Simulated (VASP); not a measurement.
# CuPd (Pm-3m) in VASP: single point with PBEsol

Aim: the single point of CuPd with PBEsol.

Program: VASP 6.6.1. These are calculated values, not measurements. Logs are shortened: lines on timing, memory, paths and dates and some standing lists are left out, and cuts for length are marked.

### Step 1. The cell of the first run

It takes space group Pm-3m (No. 221, cubic). The conventional cell has a = 2.956 Å, b = 2.956 Å, c = 2.956 Å, α = 90.00°, β = 90.00°, γ = 90.00°. Within 3.4 Å of Cu (site symmetry m-3m) lie 8 Pd at 2.56 Å and 6 Cu at 2.96 Å. Within 3.4 Å of Pd (site symmetry m-3m) lie 8 Cu at 2.56 Å and 6 Pd at 2.96 Å.

### Step 2. Single point, PBEsol (12.92 Å³/atom)

Input file INCAR:

```
ALGO     = Normal         # electronic algorithm
EDIFF    = 1E-6           # SCF threshold, eV
ENCUT    = 600            # plane-wave cutoff, eV
GGA      = PS             # functional
GGA_COMPAT= False        
ISIF     = 2              # what is computed and relaxed
ISMEAR   = 0              # smearing method
LASPH    = True           # aspherical terms in the spheres
LCHARG   = False          # write CHGCAR
LREAL    = False          # projectors in reciprocal space
LWAVE    = False          # write WAVECAR
NBANDS   = 18             # bands
NELM     = 120            # most SCF steps
PREC     = Accurate       # precision mode
SIGMA    = 0.05           # smearing width, eV
```

Input file KPOINTS:

```
k-points
0
Gamma
  12 12 12
```

Input file POSCAR:

```
CuPd
1.0
    2.9560302786      0.0000000000      0.0000000000
    0.0000000000      2.9560302786      0.0000000000
    0.0000000000      0.0000000000      2.9560302786
Cu Pd
1 1
Direct
    0.0000000000      0.0000000000      0.0000000000
    0.5000000000      0.5000000000      0.5000000000
```

Potentials or basis: VASP PAW PBE potentials, release 64 (Cu, Pd).

Launch:

```
$ cat potpaw_PBE.64/Cu/POTCAR potpaw_PBE.64/Pd/POTCAR > POTCAR
$ mpirun -np 1 vasp_std > vasp.out
```

OUTCAR:

```text
EDIFF = 1E-6
   ENCUT = 600
   GGA = PS
   ISIF = 2
   ISMEAR = 0
   LASPH = True
   LREAL = False
   NELM = 120
   PREC = Accurate

 ion  position               nearest neighbor table
   1  0.000  0.000  0.000-   2 2.56   2 2.56   2 2.56   2 2.56   2 2.56   2 2.56   2 2.56   2 2.56

   2  0.500  0.500  0.500-   1 2.56   1 2.56   1 2.56   1 2.56   1 2.56   1 2.56   1 2.56   1 2.56

  LATTYP: Found a simple cubic cell.
 ALAT       =     2.9560302786

  Lattice vectors:

 A1 = (   2.9560302786,   0.0000000000,   0.0000000000)
 A2 = (   0.0000000000,   2.9560302786,   0.0000000000)
 A3 = (   0.0000000000,   0.0000000000,   2.9560302786)

Analysis of symmetry for initial positions (statically):
=====================================================================
 Subroutine PRICEL returns:
 Original cell was already a primitive cell.

 Routine SETGRP: Setting up the symmetry group for a
 simple cubic supercell.

 Subroutine GETGRP returns: Found 48 space group operations
 (whereof 48 operations were pure point group operations)
 out of a pool of 48 trial point group operations.

The static configuration has the point symmetry O_h .

Analysis of symmetry for dynamics (positions and initial velocities):
=====================================================================
 Subroutine PRICEL returns:
 Original cell was already a primitive cell.

 Routine SETGRP: Setting up the symmetry group for a
 simple cubic supercell.

 Subroutine GETGRP returns: Found 48 space group operations
 (whereof 48 operations were pure point group operations)
 out of a pool of 48 trial point group operations.

The dynamic configuration has the point symmetry O_h .

 Subroutine INISYM returns: Found 48 space group operations
 (whereof 48 operations are pure point group operations),
 and found     1 'primitive' translations

----------------------------------------------------------------------------------------

                                     Primitive cell

  volume of cell :      25.8301

  direct lattice vectors                    reciprocal lattice vectors
     2.956030279  0.000000000  0.000000000     0.338291528  0.000000000  0.000000000
     0.000000000  2.956030279  0.000000000     0.000000000  0.338291528  0.000000000
     0.000000000  0.000000000  2.956030279     0.000000000  0.000000000  0.338291528

  length of vectors
     2.956030279  2.956030279  2.956030279     0.338291528  0.338291528  0.338291528

  position of ions in fractional coordinates (direct lattice)
     0.000000000  0.000000000  0.000000000
     0.500000000  0.500000000  0.500000000

  ion indices of the primitive-cell ions
   primitive index   ion index
                 1           1
                 2           2

----------------------------------------------------------------------------------------

 KPOINTS: k-points

Automatic generation of k-mesh.
 Grid dimensions read from file:
 generate k-points for:   12   12   12

 Generating k-lattice:

  Cartesian coordinates                     Fractional coordinates (reciprocal lattice)
     0.028190961  0.000000000  0.000000000     0.083333333  0.000000000  0.000000000
     0.000000000  0.028190961  0.000000000     0.000000000  0.083333333  0.000000000
     0.000000000  0.000000000  0.028190961     0.000000000  0.000000000  0.083333333

  Length of vectors
     0.028190961  0.028190961  0.028190961

  Shift w.r.t. Gamma in fractional coordinates (k-lattice)
     0.000000000  0.000000000  0.000000000

 Subroutine IBZKPT returns following result:
 ===========================================

 Found     84 irreducible k-points:

 Following reciprocal coordinates:
            Coordinates               Weight
  0.000000  0.000000  0.000000      1.000000
  0.083333  0.000000  0.000000      6.000000
  0.166667  0.000000  0.000000      6.000000
  0.250000  0.000000  0.000000      6.000000
  0.333333  0.000000  0.000000      6.000000
  0.416667  0.000000  0.000000      6.000000
[... 16 lines left out ...]
  0.333333  0.333333  0.000000     12.000000
  0.416667  0.333333  0.000000     24.000000
 [... further k-points ...]
   k-points           NKPTS =     84   k-points in BZ     NKDIM =     84   number of bands    NBANDS=     18
   number of dos      NEDOS =    301   number of ions     NIONS =      2
   total plane-waves  NPLWV =  13824
   dimension x,y,z NGX =    24 NGY =   24 NGZ =   24
   dimension x,y,z NGXF=    48 NGYF=   48 NGZF=   48
   ions per type =               1   1
   NGX,Y,Z   is equivalent  to a cutoff of  13.50, 13.50, 13.50 a.u.
   NGXF,Y,Z  is equivalent  to a cutoff of  27.00, 27.00, 27.00 a.u.
 SYSTEM =  unknown system
   PREC   = accura    normal or accurate (medium, high low for compatibility)
   ISTART =      0    job   : 0-new  1-cont  2-samecut
   ICHARG =      2    charge: 1-file 2-atom 10-const
   ISPIN  =      1    spin polarized calculation?
   LNONCOLLINEAR =      F non collinear calculations
   LSORBIT =      F    spin-orbit coupling
   LASPH  =      T    aspherical Exc in radial PAW
   ENCUT  =  600.0 eV  44.10 Ry    6.64 a.u.   5.90  5.90  5.90*2*pi/ulx,y,z
   NELM   =    120;   NELMIN=  2; NELMDL= -5     # of ELM steps
   EDIFF  = 0.1E-05   stopping-criterion for ELM
   LREAL  =      F    real-space projection
   EDIFFG = 0.1E-04   stopping-criterion for IOM
   NSW    =      0    number of steps for IOM
   IBRION =     -1    ionic relax: 0-MD 1-quasi-New 2-CG
   NFREE  =      0    steps in history (QN), initial steepest desc. (CG)
   ISIF   =      2    stress and relaxation
   ISYM   =      2    0-nonsym 1-usesym 2-fastsym
   POTIM  = 0.5000    time-step for ionic-motion
   TEBEG  =    0.0;   TEEND  =   0.0 temperature during run
   PSTRESS=    0.0 pullay stress
   NELECT =      21.0000    total number of electrons
   NUPDOWN=      -1.0000    fix difference up-down
   EMIN   =  10.00;   EMAX   =-10.00  energy-range for DOS
   EFERMI =   0.00;   METHOD = LEGACY
   ISMEAR =     0;   SIGMA  =   0.05  broadening in eV -4-tet -1-fermi 0-gaus
   EFERMI_NEDOS =   21; number of points for ismear=-14 and -15
   IALGO  =     38    algorithm
   IMIX   =      4    mixing-type and parameters
     AMIX     =   0.40;   BMIX     =  1.00
     AMIX_MAG =   1.60;   BMIX_MAG =  1.00
  volume/ion in A,a.u.               =      12.92        87.16
  Fermi-wavevector in a.u.,A,eV,Ry     =   1.527938  2.887384 31.764085  2.334594
  Thomas-Fermi vector in A             =   2.635765
   LORBIT       =      0    0 simple, 1 ext, 2 COOP (PROOUT), +10 PAW based schemes
   GGA     = PS    functional components
   LHFCALC =     F    Hartree Fock is set to
   AEXX    =    0.0000 exact exchange contribution
   IVDW    =     0    specifies the selected vdW correction
   LEPSILON=     F    determine dielectric tensor
   LRPA    =     F    only Hartree local field effects (RPA)
 non-spin polarized calculation
 Gauss-broadening in eV      SIGMA  =   0.05
  energy-cutoff  :      600.00
  volume of cell :       25.83
 maximum number of plane-waves:       912
 NGX is ok and might be reduce to    24
   NGX = 11   NGY = 11   NGZ = 11

 number of electron      21.0000018 magnetization

 Free energy of the ion-electron system (eV)
  ---------------------------------------------------
  ext. energy  EPLUGINS =         0.00000000
  ---------------------------------------------------
  free energy    TOTEN  =       -10.49544876 eV

  energy without entropy =      -10.49370755  energy(sigma->0) =      -10.49457816

 E-fermi :   8.6119     XC(G=0): -13.3242

 val. band max:        8.6079797187   @ k =   0.5000   0.4167   0.0000
 cond. band min:       8.6388318632   @ k =   0.3333   0.3333   0.0000
 fundamental gap:      0.0308521445
 Fermi energy:         8.6119464803

 k-point     1 :       0.0000    0.0000    0.0000
  band No.  band energies     occupation
      1       0.6047      2.00000
      2       3.9146      2.00000
      3       3.9146      2.00000
      4       6.1112      2.00000
      5       6.1112      2.00000
      6       6.1112      2.00000
[... 10 lines left out ...]
     17      26.1569      0.00000
     18      30.8700      0.00000

 k-point     2 :       0.0833    0.0000    0.0000
  band No.  band energies     occupation
      1       0.7419      2.00000
      2       3.9702      2.00000
      3       3.9856      2.00000
      4       6.1098      2.00000
      5       6.1098      2.00000
      6       6.1474      2.00000
[... 10 lines left out ...]
     17      26.8315      0.00000
     18      30.6607      0.00000

 k-point     3 :       0.1667    0.0000    0.0000
  band No.  band energies     occupation
      1       1.1436      2.00000
      2       4.1332      2.00000
      3       4.1798      2.00000
      4       6.1111      2.00000
      5       6.1111      2.00000
      6       6.2535      2.00000
[... 10 lines left out ...]
     17      29.0040      0.00000
     18      30.2293      0.00000

 k-point     4 :       0.2500    0.0000    0.0000
  band No.  band energies     occupation
      1       1.7774      2.00000
      2       4.3921      2.00000
      3       4.4372      2.00000
      4       6.1296      2.00000
      5       6.1296      2.00000
      6       6.4209      2.00000
[... 375 lines left out ...]
      4       5.6672      2.00000
      5       6.0287      2.00000
      6       6.3261      2.00000
[... 10 lines left out ...]
     17      26.6463      0.00000
     18      27.0590      0.00000

 k-point    23 :       0.3333    0.3333    0.0000
  band No.  band energies     occupation
      1       3.4044      2.00000
      2       4.2862      2.00000
      3       5.3447      2.00000
      4       5.7540      2.00000
      5       6.0143      2.00000
      6       6.7146      2.00000
[... 10 lines left out ...]
     17      26.7867      0.00000
     18      28.8550      0.00000

 k-point    24 :       0.4167    0.3333    0.0000
  band No.  band energies     occupation
      1       3.4847      2.00000
      2       4.1923      2.00000
      3       5.2810      2.00000
      4       5.4927      2.00000
      5       6.4666      2.00000
      6       6.9779      2.00000
[... 10 lines left out ...]
     17      26.3203      0.00000
     18      28.2211      0.00000

 [... further k-points ...]

------------------------ aborting loop because EDIFF is reached ----------------------------------------

  FORCE on cell =-STRESS in cart. coord.  units (eV):
  Direction    XX          YY          ZZ          XY          YZ          ZX
  --------------------------------------------------------------------------------------
  -------------------------------------------------------------------------------------
  Total        0.2072302      0.2072302      0.2072302     -0.0000000     -0.0000000     -0.0000000
  in kB       12.8539636     12.8539636     12.8539636     -0.0000000     -0.0000000     -0.0000000
  external PRESSURE =      12.8539636 kB  Pullay stress =       0.0000000 kB

 VOLUME and BASIS-vectors are now :
 -----------------------------------------------------------------------------
  energy-cutoff  :      600.00
  volume of cell :       25.83
      direct lattice vectors                 reciprocal lattice vectors
     2.956030279  0.000000000  0.000000000     0.338291528  0.000000000  0.000000000
     0.000000000  2.956030279  0.000000000     0.000000000  0.338291528  0.000000000
     0.000000000  0.000000000  2.956030279     0.000000000  0.000000000  0.338291528

 POSITION                                       TOTAL-FORCE (eV/Angst)
 -----------------------------------------------------------------------------------
      0.00000      0.00000      0.00000         0.000000      0.000000      0.000000
      1.47802      1.47802      1.47802         0.000000      0.000000      0.000000
 -----------------------------------------------------------------------------------
    total drift:                                0.000000      0.000000     -0.000000

  FREE ENERGIE OF THE ION-ELECTRON SYSTEM (eV)
  ---------------------------------------------------
  free  energy   TOTEN  =       -10.4954487633 eV

  energy  without entropy=      -10.4937075519  energy(sigma->0) =      -10.49457816
```

It used 26 s of CPU time on 1 thread of Intel Xeon 8481C (shared host).

Results:

| Quantity | Value |
| --- | --- |
| Free energy | -10.4954 eV |
| Pressure | 1.3 GPa |
| Band gap on the k mesh | zero (an odd number of electrons rules out a gap without spin polarisation) |

Caveat: the PAW data sets were made with another functional, which shifts forces and pressure a little.

The gap in the log of VASP goes by the Fermi energy; the results here count the filled bands.